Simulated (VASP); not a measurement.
Set up this calculation in VASP 6.6.1, as the native input.

- Task: relaxation of cell and atoms
- Functional: PBEsol
- Potentials or basis: VASP PAW PBE potentials, release 64 (Sc_sv, Pd)
- Cutoff: 600 eV
- k mesh: 14 × 14 × 14
- Occupations: fermi-dirac, width 0.1 eV
- Spin: no spin polarisation
- Target pressure: 15 GPa
- Dipole correction: no
- Further INCAR settings: ALGO = Normal; EDIFF = 1e-07; IBRION = 2; EDIFFG = -0.002; NSW = 100; ISIF = 3

The structure of ScPd lies in POSCAR:

```
ScPd
1.0
    3.2666946391      0.0000000000      0.0000000000
    0.0000000000      3.2666946391      0.0000000000
    0.0000000000      0.0000000000      3.2666946391
Sc Pd
1 1
Direct
    0.5000000000      0.5000000000      0.5000000000
    0.0000000000      0.0000000000      0.0000000000
```

These files were run (other wordings do the same):

INCAR

```
SYSTEM = ScPd
ALGO = Normal
EDIFF = 1E-7
EDIFFG = -0.002
ENCUT = 600
GGA = PS
IBRION = 2
ISIF = 3
ISMEAR = -1
LASPH = .True.
LCHARG = .False.
LREAL = .False.
LWAVE = .False.
NELM = 60
NSW = 100
PREC = Accurate
PSTRESS = 150.0
SIGMA = 0.1
```

KPOINTS

```
k-points
0
Gamma
  14 14 14
  0 0 0
```

Potentials or basis: VASP PAW PBE potentials, release 64 (Sc_sv, Pd).

Command:

```console
$ cat potpaw_PBE.64/Sc_sv/POTCAR potpaw_PBE.64/Pd/POTCAR > POTCAR
$ mpirun -np 1 vasp_std > vasp.out
```

Results of the run:

```yaml
Relaxed_volume: 15.83 Å³/atom
Relaxed_cell: a = 3.164 Å, b = 3.164 Å, c = 3.164 Å, α = 90.00°, β = 90.00°, γ = 90.00°
Space_group_after_relaxing_to_0.1_Å: Pm-3m (No. 221)
Energy_change_on_relaxing_the_run_minimises_the_enthalpy: +69.8 meV/atom
Ionic_steps: 7
Pressure_after_relaxing: 15.0 GPa
Band_gap_on_the_k_mesh: zero (an odd number of electrons rules out a gap without spin polarisation)
```

Caveat: the cell is relaxed towards a set pressure, so the run minimises the enthalpy, not the energy; the PAW data sets were made with another functional, which shifts forces and pressure a little.

It took 5.7 min on 1 thread of Intel(R) Xeon(R) Platinum 8259CL CPU @ 2.50GHz (Skylake/Cascade Lake), with other jobs on the host, peak memory 0.23 GiB.
